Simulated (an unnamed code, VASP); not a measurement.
# CrTe in two plane-wave programs, part 3 of 3

Wanted: the spread between two codes on one cell, functional and k mesh. The cell is taken from a series of VASP runs on this material, whose earlier steps may have relaxed, scaled or displaced it; both programs get it as it stands.

VASP 6.6.1 and the unnamed code.

So far. Step 4 (Comparison): The walks stopped with 0.04 GPa left in the unnamed code and -0.02 GPa in VASP; each walk ends within a tolerance, so the volume difference is uncertain by about these residues over the bulk modulus, most in soft cells.

## Step 5: unnamed code: relaxation of cell and atoms, PBEsol, DFT+U

Level of this step: the unnamed code beside VASP: Kohn-Sham DFT, plane waves, PBEsol, DFT+U (unnamed code).

The relaxed volume is the usual yardstick between codes: its relative difference is about their pressure difference at one cell divided by the bulk modulus. The cell compared in this pair holds 93.79 Å³, against 77.95 Å³ for the pair before.

The cell is taken from a series of VASP runs on this material, whose earlier steps may have relaxed, scaled or displaced it; both programs get it as it stands.

Contents of input.yaml:

```yaml
crystal:
  lattice:
    - [4.1194593189, 0.0, 0.0]
    - [-2.0597296595, 3.56755642, 0.0]
    - [0.0, 0.0, 6.3820365715]
  atoms:
    - { symbol: Te, position: [0.6666666667, 0.3333333333, 0.75] }
    - { symbol: Te, position: [0.3333333333, 0.6666666667, 0.25] }
    - { symbol: Cr, position: [0.0, 0.0, 0.5], spin: 3.0 }
    - { symbol: Cr, position: [0.0, 0.0, 0.0], spin: 3.0 }
hamiltonian:
  xc: pbesol
  pseudopotentials: { kind: paw }
  hubbard: { sites: [{ species: Cr, l: d, u_eff: 3.7 }] }
magnetization:
  spin_polarized: true
kpoints:
  mp_grid: { grid: [10, 10, 6] }
scf:
  occupations: { method: gaussian, width: 0.05 }
relax:
  f_tol: 0.01
  max_steps: 60
  cell: { stress_tol: 0.05 }
output:
  forces: true
  stress: true
```

Run with:

```
$ dft run input.yaml --threads 4 --pin off --max-ram 9216MiB --backend cpu --events-out ev --progress --plain --runs-dir out
```

Numbers of over 12 decimals in the logs are rounded to 6 here.

Output:

```text
Te: projections on atomic orbitals take those of the free atom [Kr] 4d10 5s2 5p4, of charge +0.00 (hamiltonian.pseudopotentials.projection_atoms); the dataset's partial waves leave at most 7.8e-6 of an orbital's norm unspanned inside its sphere
[...]
cell:  # Å, volume = 95.4388 Å³
    - [4.170771, 2.922696522961174e-11, 0.0]
    - [-2.085385, 3.611994, 0.0]
    - [0.0, 0.0, 6.335222]
  atoms:
    - { symbol: Te, position: [0.666667, 0.333333, 0.750000] }
    - { symbol: Te, position: [0.333333, 0.666667, 0.250000] }
    - { symbol: Cr, position: [0, 0, 0.500000] }
    - { symbol: Cr, position: [0, 0, 0.0] }
[key lines of the parts left out:]
SCF converged after 7 iterations
Magnetization: 8.0002 μB (34.0001 up, 25.9999 down)
Free energy (F): -20498.369856 eV
Fermi energy:    10.896418 eV
P = ⅓ Tr σ = 0.0064 GPa (0.064 kbar)
```

It took 43 s on 4 threads of Arm Neoverse V1, shared host; peak memory 0.79 GiB; 2.7 min of CPU time.

## Step 6: VASP: relaxation of cell and atoms, PBEsol, DFT+U

The same cell, functional, mesh and smearing now go to VASP, with its own data sets and cutoff.

Contents of INCAR:

```
SYSTEM = CrTe
PREC = Accurate
ENCUT = 450
EDIFF = 1E-06
NELM = 100
ISMEAR = 0
SIGMA = 0.05
LREAL = .FALSE.
ALGO = Normal
GGA = PS
NBANDS = 30
ISPIN = 2
MAGMOM = 0 0 3 3
LDAU = .TRUE.
LDAUTYPE = 2
LDAUL = -1 2
LDAUU = 0 3.7
LDAUJ = 0 0
LDAUPRINT = 1
LASPH = .TRUE.
LMAXMIX = 4
LORBIT = 11
LWAVE = .FALSE.
LCHARG = .FALSE.
KPAR = 8
IBRION = 2
NSW = 50
ISIF = 3
EDIFFG = -0.006
```

Contents of POSCAR:

```
CrTe
1.0
    4.1194593189      0.0000000000      0.0000000000
   -2.0597296595      3.5675564200      0.0000000000
    0.0000000000      0.0000000000      6.3820365715
Te Cr
2 2
Direct
    0.6666666667      0.3333333333      0.7500000000
    0.3333333333      0.6666666667      0.2500000000
    0.0000000000      0.0000000000      0.5000000000
    0.0000000000      0.0000000000      0.0000000000
```

Contents of KPOINTS:

```
Automatic mesh
0
Gamma
10 10 6
0 0 0
```

The projector-augmented-wave data sets are Te and Cr_pv (PBE family, release 64).

Run with:

```
$ mpirun -np 8 vasp_std
```

Output:

```text
[banner, memory and clock lines left out]
running    8 mpi-ranks, on    1 nodes
[...]
[... a notice as in an earlier step ...]

 [... a notice as in an earlier step ...]

 LDA part: xc-table for (Slater+PW92), standard interpolation
 POSCAR, INCAR and KPOINTS ok, starting setup
[...]
entering main loop
       N       E                     dE             d eps       ncg     rms          rms(c)
DAV:   1     0.291255604543E+03    0.29126E+03   -0.16945E+04  7448   0.102E+03
DAV:   2    -0.559763319075E+01   -0.29685E+03   -0.28351E+03  7038   0.303E+02
DAV:   3    -0.208462828307E+02   -0.15249E+02   -0.14931E+02  8136   0.745E+01
DAV:   4    -0.212032049339E+02   -0.35692E+00   -0.35631E+00  7938   0.104E+01
[...]
DAV:  14    -0.235603533193E+02   -0.46989E-05   -0.97371E-06  7568   0.170E-02    0.144E-02
DAV:  15    -0.235603544176E+02   -0.10983E-05   -0.16399E-06  6318   0.696E-03    0.642E-03
DAV:  16    -0.235603544998E+02   -0.82166E-07   -0.35494E-07  4506   0.402E-03
   1 F= -.23560354E+02 E0= -.23559486E+02  d E =-.235604E+02  mag=     7.9998
[...]
N       E                     dE             d eps       ncg     rms          rms(c)
DAV:   1    -0.235624740922E+02   -0.21197E-02   -0.35106E-02  7322   0.176E+00    0.408E-01
DAV:   2    -0.235602912665E+02    0.21828E-02   -0.88372E-03  7886   0.954E-01    0.322E-01
DAV:   3    -0.235604927443E+02   -0.20148E-03   -0.41563E-04  7774   0.171E-01    0.823E-02
DAV:   4    -0.235604068581E+02    0.85886E-04   -0.18253E-04  8072   0.105E-01    0.444E-02
DAV:   5    -0.235603875809E+02    0.19277E-04   -0.52848E-05  7474   0.292E-02    0.236E-02
DAV:   6    -0.235603840340E+02    0.35470E-05   -0.70330E-06  8636   0.203E-02    0.163E-02
DAV:   7    -0.235603836861E+02    0.34791E-06   -0.10393E-06  4840   0.844E-03
   2 F= -.23560384E+02 E0= -.23559514E+02  d E =-.291863E-04  mag=     8.0000
 trial-energy change:   -0.000029  1 .order   -0.000052   -0.000122    0.000019
 step:   0.6473(harm=  0.8652)  dis= 0.00000  next Energy=   -23.560388 (dE=-0.335E-04)
 reached required accuracy - stopping structural energy minimisation
```

Hardware: 8 MPI ranks of Intel Xeon 6975P-C (Granite Rapids), shared host.

Parts of OUTCAR (step 6):

```text
  Total       -0.0139391     -0.0139391     -0.0018850      0.0000000      0.0000000      0.0000000
  in kB       -0.2376121     -0.2376121     -0.0321326      0.0000000      0.0000000      0.0000000
  external PRESSURE =      -0.1691189 kB  Pullay stress =       0.0000000 kB

 POSITION                                       TOTAL-FORCE (eV/Angst)
 -----------------------------------------------------------------------------------
      2.06102      1.18993      4.79049        -0.000000     -0.000000      0.000000
     -0.00000      2.37987      1.59683         0.000000      0.000000      0.000000
      0.00000     -0.00000      3.19366        -0.000000      0.000000      0.000000
      0.00000     -0.00000      0.00000        -0.000000      0.000000      0.000000
 -----------------------------------------------------------------------------------
    total drift:                               -0.000000      0.000000      0.000000

  FREE ENERGIE OF THE ION-ELECTRON SYSTEM (eV)
  ---------------------------------------------------
  free  energy   TOTEN  =       -23.5603836861 eV

  energy  without entropy=      -23.5586440625  energy(sigma->0) =      -23.55951387

 magnetization (x)
# of ion       s       p       d       tot
------------------------------------------
    1        0.003  -0.251   0.019  -0.229
    2        0.003  -0.251   0.019  -0.229
    3        0.043   0.031   3.889   3.963
    4        0.043   0.031   3.889   3.963
--------------------------------------------------
tot          0.090  -0.440   7.817   7.468

[... 2 parts as in an earlier step ...]

[... 2 further parts left out ...]
[key lines of the parts left out:]
E-fermi :   7.2258
```

A U on the itinerant d states of such a compound is hard to justify; it moves the bands at the Fermi level and favours large moments.

## Step 7: Differences

What differs besides the data sets and the points named for the pairs above, as far as they apply: U acts on the PAW sphere in VASP and on atomic orbitals in the unnamed code, so only states and trends compare. Total energies have different zeros and are not compared.

Both answers:

```tsv
quantity	unnamed code	VASP	difference
volume (Å³)	95.44	93.99	+1.54 %
edge a after relaxation, in the typed setting (Å)	4.171	4.122	+1.18 %
edge c after relaxation, in the typed setting (Å)	6.335	6.387	-0.82 %
total moment (μB)	8.00	8.00	0.00
moment on Cr3 (μB)	4.00	3.96	+0.04
moment on Cr4 (μB)	4.00	3.96	+0.04
moment on Te1 (μB)	-0.29	-0.23	-0.06
moment on Te2 (μB)	-0.29	-0.23	-0.06
```

The walks stopped with 0.01 GPa left in the unnamed code and -0.02 GPa in VASP; each walk ends within a tolerance, so the volume difference is uncertain by about these residues over the bulk modulus, most in soft cells.

## Step 8: Summary of results

- difference in volume (relaxation of cell and atoms, PBEsol with D3(BJ)): 0.20 %
- difference in volume (relaxation of cell and atoms, PBEsol, DFT+U): 1.5 %

The difference in volume is 1.5 % (relaxation of cell and atoms, PBEsol, DFT+U). How closely two codes agree says nothing of how well the functional describes the real material.

[Lines on the potential files, build, host, timing and source positions are cut from VASP's logs without a mark.]

[Logs are printed without paths, hosts, clocks, repeated set-up lines and the standing remarks that a program may print on its own settings, such as how far it seeks lower states.]

[Hosts, paths, dates, database ids (printed as entryN), source tags and the programs' standing remarks are cut or masked in the printed files.]
